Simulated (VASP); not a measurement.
# ZrVSi (P4/nmm) in VASP: notebook, part 2 of 2

VASP 6.6.1. Earlier steps stand in the parts before.

## 4. Single point, r2SCAN (15.82 Å³/atom)

POSCAR

```
ZrVSi
1.0
    3.6400117536      0.0000000000      0.0000000000
    0.0000000000      3.6400117536      0.0000000000
    0.0000000000      0.0000000000      7.1626845016
Zr V Si
2 2 2
Direct
    0.5000000000      0.0000000000      0.6405219736
    0.0000000000      0.5000000000      0.3594780264
    0.0000000000      0.0000000000      0.0000000000
    0.5000000000      0.5000000000      0.0000000000
    0.5000000000      0.0000000000      0.2447734821
    0.0000000000      0.5000000000      0.7552265179
```

INCAR.step1

```
PREC = Accurate ; ENCUT = 520
ISMEAR = 0 ; SIGMA = 0.1
LREAL = False ; LASPH = True
NELM = 80 ; NBANDS = 38
GGA = PE ; ALGO = Normal
EDIFF = 1E-4 ; LWAVE = True
LCHARG = False
```

INCAR.step2

```
PREC = Accurate ; ENCUT = 520
EDIFF = 1E-6 ; ISMEAR = 0
SIGMA = 0.1 ; LREAL = False
LASPH = True ; NELM = 80
ALGO = Normal ; ISIF = 2
LWAVE = False ; LCHARG = False
METAGGA = R2SCAN ; LMIXTAU = True
NBANDS = 38 ; ISTART = 1
```

KPOINTS

```
regular mesh
0
Gamma
  10 10 6
```

Potentials or basis: VASP PAW PBE potentials, release 64 (Zr_sv, V_sv, Si).

On the command line:

```sh
cat potpaw_PBE.64/Zr_sv/POTCAR potpaw_PBE.64/V_sv/POTCAR potpaw_PBE.64/Si/POTCAR > POTCAR
cp INCAR.step1 INCAR
mpirun -np 1 vasp_std > vasp.out
cp INCAR.step2 INCAR
mpirun -np 1 vasp_std > vasp.out
```

OUTCAR:

```text
PREC = Accurate
   ENCUT = 520
   EDIFF = 1E-6
   ISMEAR = 0
   LREAL = False
   LASPH = True
   NELM = 80
   ISIF = 2
   METAGGA = R2SCAN
   ISTART = 1

 ion  position               nearest neighbor table
   1  0.500  0.000  0.641-   6 2.70   6 2.70   6 2.70   6 2.70   5 2.83   3 3.15   3 3.15   4 3.15
                             4 3.15   2 3.27   2 3.27   2 3.27   2 3.27
   2  0.000  0.500  0.359-   5 2.70   5 2.70   5 2.70   5 2.70   6 2.83   3 3.15   4 3.15   4 3.15
                             3 3.15   1 3.27   1 3.27   1 3.27   1 3.27
   3  0.000  0.000  0.000-   5 2.53   6 2.53   6 2.53   5 2.53   4 2.57   4 2.57   4 2.57   4 2.57
                             1 3.15   2 3.15   2 3.15   1 3.15
   4  0.500  0.500  0.000-   5 2.53   6 2.53   5 2.53   6 2.53   3 2.57   3 2.57   3 2.57   3 2.57
                             2 3.15   1 3.15   2 3.15   1 3.15
   5  0.500  0.000  0.245-   3 2.53   4 2.53   4 2.53   3 2.53   2 2.70   2 2.70   2 2.70   2 2.70
                             1 2.83
   6  0.000  0.500  0.755-   3 2.53   4 2.53   3 2.53   4 2.53   1 2.70   1 2.70   1 2.70   1 2.70
                             2 2.83

  LATTYP: Found a simple tetragonal cell.
 ALAT       =     3.6400117536
 C/A-ratio  =     1.9677641135

  Lattice vectors:

 A1 = (   3.6400117536,   0.0000000000,   0.0000000000)
 A2 = (   0.0000000000,   3.6400117536,   0.0000000000)
 A3 = (   0.0000000000,   0.0000000000,   7.1626845016)

Analysis of symmetry for initial positions (statically):
=====================================================================
 Subroutine PRICEL returns:
 Original cell was already a primitive cell.

 Routine SETGRP: Setting up the symmetry group for a
 simple tetragonal supercell.

 Subroutine GETGRP returns: Found 16 space group operations
 (whereof  8 operations were pure point group operations)
 out of a pool of 16 trial point group operations.

The static configuration has the point symmetry D_2d.
 The point group associated with its full space group is D_4h.

Analysis of symmetry for dynamics (positions and initial velocities):
=====================================================================
 Subroutine PRICEL returns:
 Original cell was already a primitive cell.

 Routine SETGRP: Setting up the symmetry group for a
 simple tetragonal supercell.

 Subroutine GETGRP returns: Found 16 space group operations
 (whereof  8 operations were pure point group operations)
 out of a pool of 16 trial point group operations.

The dynamic configuration has the point symmetry D_2d.
 The point group associated with its full space group is D_4h.

 Subroutine INISYM returns: Found 16 space group operations
 (whereof  8 operations are pure point group operations),
 and found     1 'primitive' translations

----------------------------------------------------------------------------------------

                                     Primitive cell

  volume of cell :      94.9033

  direct lattice vectors                    reciprocal lattice vectors
     3.640011754  0.000000000  0.000000000     0.274724388  0.000000000  0.000000000
     0.000000000  3.640011754  0.000000000     0.000000000  0.274724388  0.000000000
     0.000000000  0.000000000  7.162684502     0.000000000  0.000000000  0.139612460

  length of vectors
     3.640011754  3.640011754  7.162684502     0.274724388  0.274724388  0.139612460

  position of ions in fractional coordinates (direct lattice)
     0.500000000  0.000000000  0.640521974
[... 43 lines left out ...]
  0.000000  0.000000  0.000000      1.000000
  0.100000  0.000000  0.000000      4.000000
  0.200000  0.000000  0.000000      4.000000
  0.300000  0.000000  0.000000      4.000000
  0.400000  0.000000  0.000000      4.000000
  0.500000  0.000000  0.000000      2.000000
[... 16 lines left out ...]
  0.100000  0.000000  0.166667      8.000000
  0.200000  0.000000  0.166667      8.000000
 [... further k-points ...]
   k-points           NKPTS =     84   k-points in BZ     NKDIM =     84   number of bands    NBANDS=     38
   number of dos      NEDOS =    301   number of ions     NIONS =      6
   total plane-waves  NPLWV =  42336
   dimension x,y,z NGX =    28 NGY =   28 NGZ =   54
   dimension x,y,z NGXF=    56 NGYF=   56 NGZF=  108
   ions per type =               2   2   2
   NGX,Y,Z   is equivalent  to a cutoff of  12.79, 12.79, 12.53 a.u.
   NGXF,Y,Z  is equivalent  to a cutoff of  25.58, 25.58, 25.07 a.u.
 SYSTEM =  unknown system
   PREC   = accura    normal or accurate (medium, high low for compatibility)
   ISTART =      1    job   : 0-new  1-cont  2-samecut
   ICHARG =      0    charge: 1-file 2-atom 10-const
   ISPIN  =      1    spin polarized calculation?
   LNONCOLLINEAR =      F non collinear calculations
   LSORBIT =      F    spin-orbit coupling
   LASPH  =      T    aspherical Exc in radial PAW
   ENCUT  =  520.0 eV  38.22 Ry    6.18 a.u.   6.77  6.77 13.32*2*pi/ulx,y,z
   NELM   =     80;   NELMIN=  2; NELMDL=  0     # of ELM steps
   EDIFF  = 0.1E-05   stopping-criterion for ELM
   LREAL  =      F    real-space projection
   EDIFFG = 0.1E-04   stopping-criterion for IOM
   NSW    =      0    number of steps for IOM
   IBRION =     -1    ionic relax: 0-MD 1-quasi-New 2-CG
   NFREE  =      0    steps in history (QN), initial steepest desc. (CG)
   ISIF   =      2    stress and relaxation
   ISYM   =      2    0-nonsym 1-usesym 2-fastsym
   POTIM  = 0.5000    time-step for ionic-motion
   TEBEG  =    0.0;   TEEND  =   0.0 temperature during run
   PSTRESS=    0.0 pullay stress
   NELECT =      58.0000    total number of electrons
   NUPDOWN=      -1.0000    fix difference up-down
   EMIN   =  10.00;   EMAX   =-10.00  energy-range for DOS
   EFERMI =   0.00;   METHOD = LEGACY
   ISMEAR =     0;   SIGMA  =   0.10  broadening in eV -4-tet -1-fermi 0-gaus
   EFERMI_NEDOS =   21; number of points for ismear=-14 and -15
   IALGO  =     38    algorithm
   IMIX   =      4    mixing-type and parameters
     AMIX     =   0.40;   BMIX     =  1.00
     AMIX_MAG =   1.60;   BMIX_MAG =  1.00
  volume/ion in A,a.u.               =      15.82       106.74
  Fermi-wavevector in a.u.,A,eV,Ry     =   1.389282  2.625362 26.260660  1.930104
  Thomas-Fermi vector in A             =   2.513327
   LORBIT       =      0    0 simple, 1 ext, 2 COOP (PROOUT), +10 PAW based schemes
   METAGGA = R2SCAN    functional components
   LHFCALC =     F    Hartree Fock is set to
   AEXX    =    0.0000 exact exchange contribution
   IVDW    =     0    specifies the selected vdW correction
   LEPSILON=     F    determine dielectric tensor
   LRPA    =     F    only Hartree local field effects (RPA)
 non-spin polarized calculation
 Gauss-broadening in eV      SIGMA  =   0.10
  energy-cutoff  :      520.00
  volume of cell :       94.90
 maximum number of plane-waves:      2604
 NGX is ok and might be reduce to    28
   NGX = 13   NGY = 13   NGZ = 27

 number of electron      58.0000015 magnetization

 Free energy of the ion-electron system (eV)
  ---------------------------------------------------
  ext. energy  EPLUGINS =         0.00000000
  ---------------------------------------------------
  free energy    TOTEN  =       -96.14208489 eV

  energy without entropy =      -96.12862667  energy(sigma->0) =      -96.13535578

 E-fermi :   9.9700     XC(G=0): -12.8756

 val. band max:        9.9624419376   @ k =   0.0000   0.0000   0.0000
 cond. band min:      10.0060253567   @ k =   0.4000   0.2000   0.0000
 fundamental gap:      0.0435834190
 Fermi energy:         9.9699887740

 k-point     1 :       0.0000    0.0000    0.0000
  band No.  band energies     occupation
      1     -56.5500      2.00000
      2     -56.3553      2.00000
      3     -39.9757      2.00000
      4     -39.8935      2.00000
      5     -29.4779      2.00000
      6     -29.4779      2.00000
[... 973 lines left out ...]
     37      12.8818      0.00000
     38      13.2112      0.00000

 [... further k-points ...]
[... 5 lines left out ...]
  --------------------------------------------------------------------------------------
  -------------------------------------------------------------------------------------
  Total        3.2350723      3.2350723      3.2012144      0.0000000      0.0000000      0.0000000
  in kB       54.6151565     54.6151565     54.0435597      0.0000000      0.0000000      0.0000000
  external PRESSURE =      54.4246242 kB  Pullay stress =       0.0000000 kB

 VOLUME and BASIS-vectors are now :
 -----------------------------------------------------------------------------
  energy-cutoff  :      520.00
  volume of cell :       94.90
      direct lattice vectors                 reciprocal lattice vectors
     3.640011754  0.000000000  0.000000000     0.274724388  0.000000000  0.000000000
     0.000000000  3.640011754  0.000000000     0.000000000  0.274724388  0.000000000
     0.000000000  0.000000000  7.162684502     0.000000000  0.000000000  0.139612460

 POSITION                                       TOTAL-FORCE (eV/Angst)
 -----------------------------------------------------------------------------------
      1.82001      0.00000      4.58786         0.000000     -0.000000     -0.009509
      0.00000      1.82001      2.57483         0.000000      0.000000      0.009509
      0.00000      0.00000      0.00000         0.000000     -0.000000      0.000000
      1.82001      1.82001      0.00000        -0.000000      0.000000      0.000000
      1.82001      0.00000      1.75324         0.000000     -0.000000      0.016463
      0.00000      1.82001      5.40945         0.000000     -0.000000     -0.016463
 -----------------------------------------------------------------------------------
    total drift:                                0.000000      0.000000      0.000000

  FREE ENERGIE OF THE ION-ELECTRON SYSTEM (eV)
  ---------------------------------------------------
  free  energy   TOTEN  =       -96.1420848876 eV

  energy  without entropy=      -96.1286266736  energy(sigma->0) =      -96.13535578
```

Run time: 8.4 min. Hardware: 1 thread of Intel Xeon 6975P-C (Granite Rapids), shared host; peak memory 0.4 GiB.

Results:

- Free energy: -96.1421 eV
- Pressure: 5.4 GPa
- Largest force: 0.016 eV/Å
- Band gap on the k mesh: zero (bands 29 and 30 overlap by 1.40 eV)

Forces on the atoms (eV/Å):
```
Zr   0.000  0.000 -0.010
Zr   0.000  0.000  0.010
V    0.000  0.000  0.000
V    0.000  0.000  0.000
Si   0.000  0.000  0.016
Si   0.000  0.000 -0.016
```

Caveat: the cell differs from its parent crystal (volume scaled by 0.97, then relaxed in part); the PAW data sets were made with another functional, which shifts forces and pressure a little.

## 5. Summary

| cell | gap on the mesh (eV) | pressure (GPa) | largest force (eV/Å) |
| --- | --- | --- | --- |
| a = 3.753, b = 3.753, c = 7.364 Å, 6 atoms | none | -8.3 | 0.01 |
| a = 3.601, b = 3.601, c = 7.094 Å, 6 atoms | none | 11.6 | 0.02 |
| a = 3.640, b = 3.640, c = 7.163 Å, 6 atoms | none | 5.4 | 0.02 |

Alike in all rows: task single point; level r2SCAN; potentials or basis VASP PAW PBE potentials, release 64 (Zr_sv, V_sv, Si); no spin polarisation; k mesh 10 × 10 × 6; cutoff (eV) 520; smearing gaussian 0.1 eV.

Caveats: the PAW data sets were made with another functional, which shifts forces and pressure a little.

Total energies depend on the potentials used, so only differences within one code and one set of settings carry meaning.
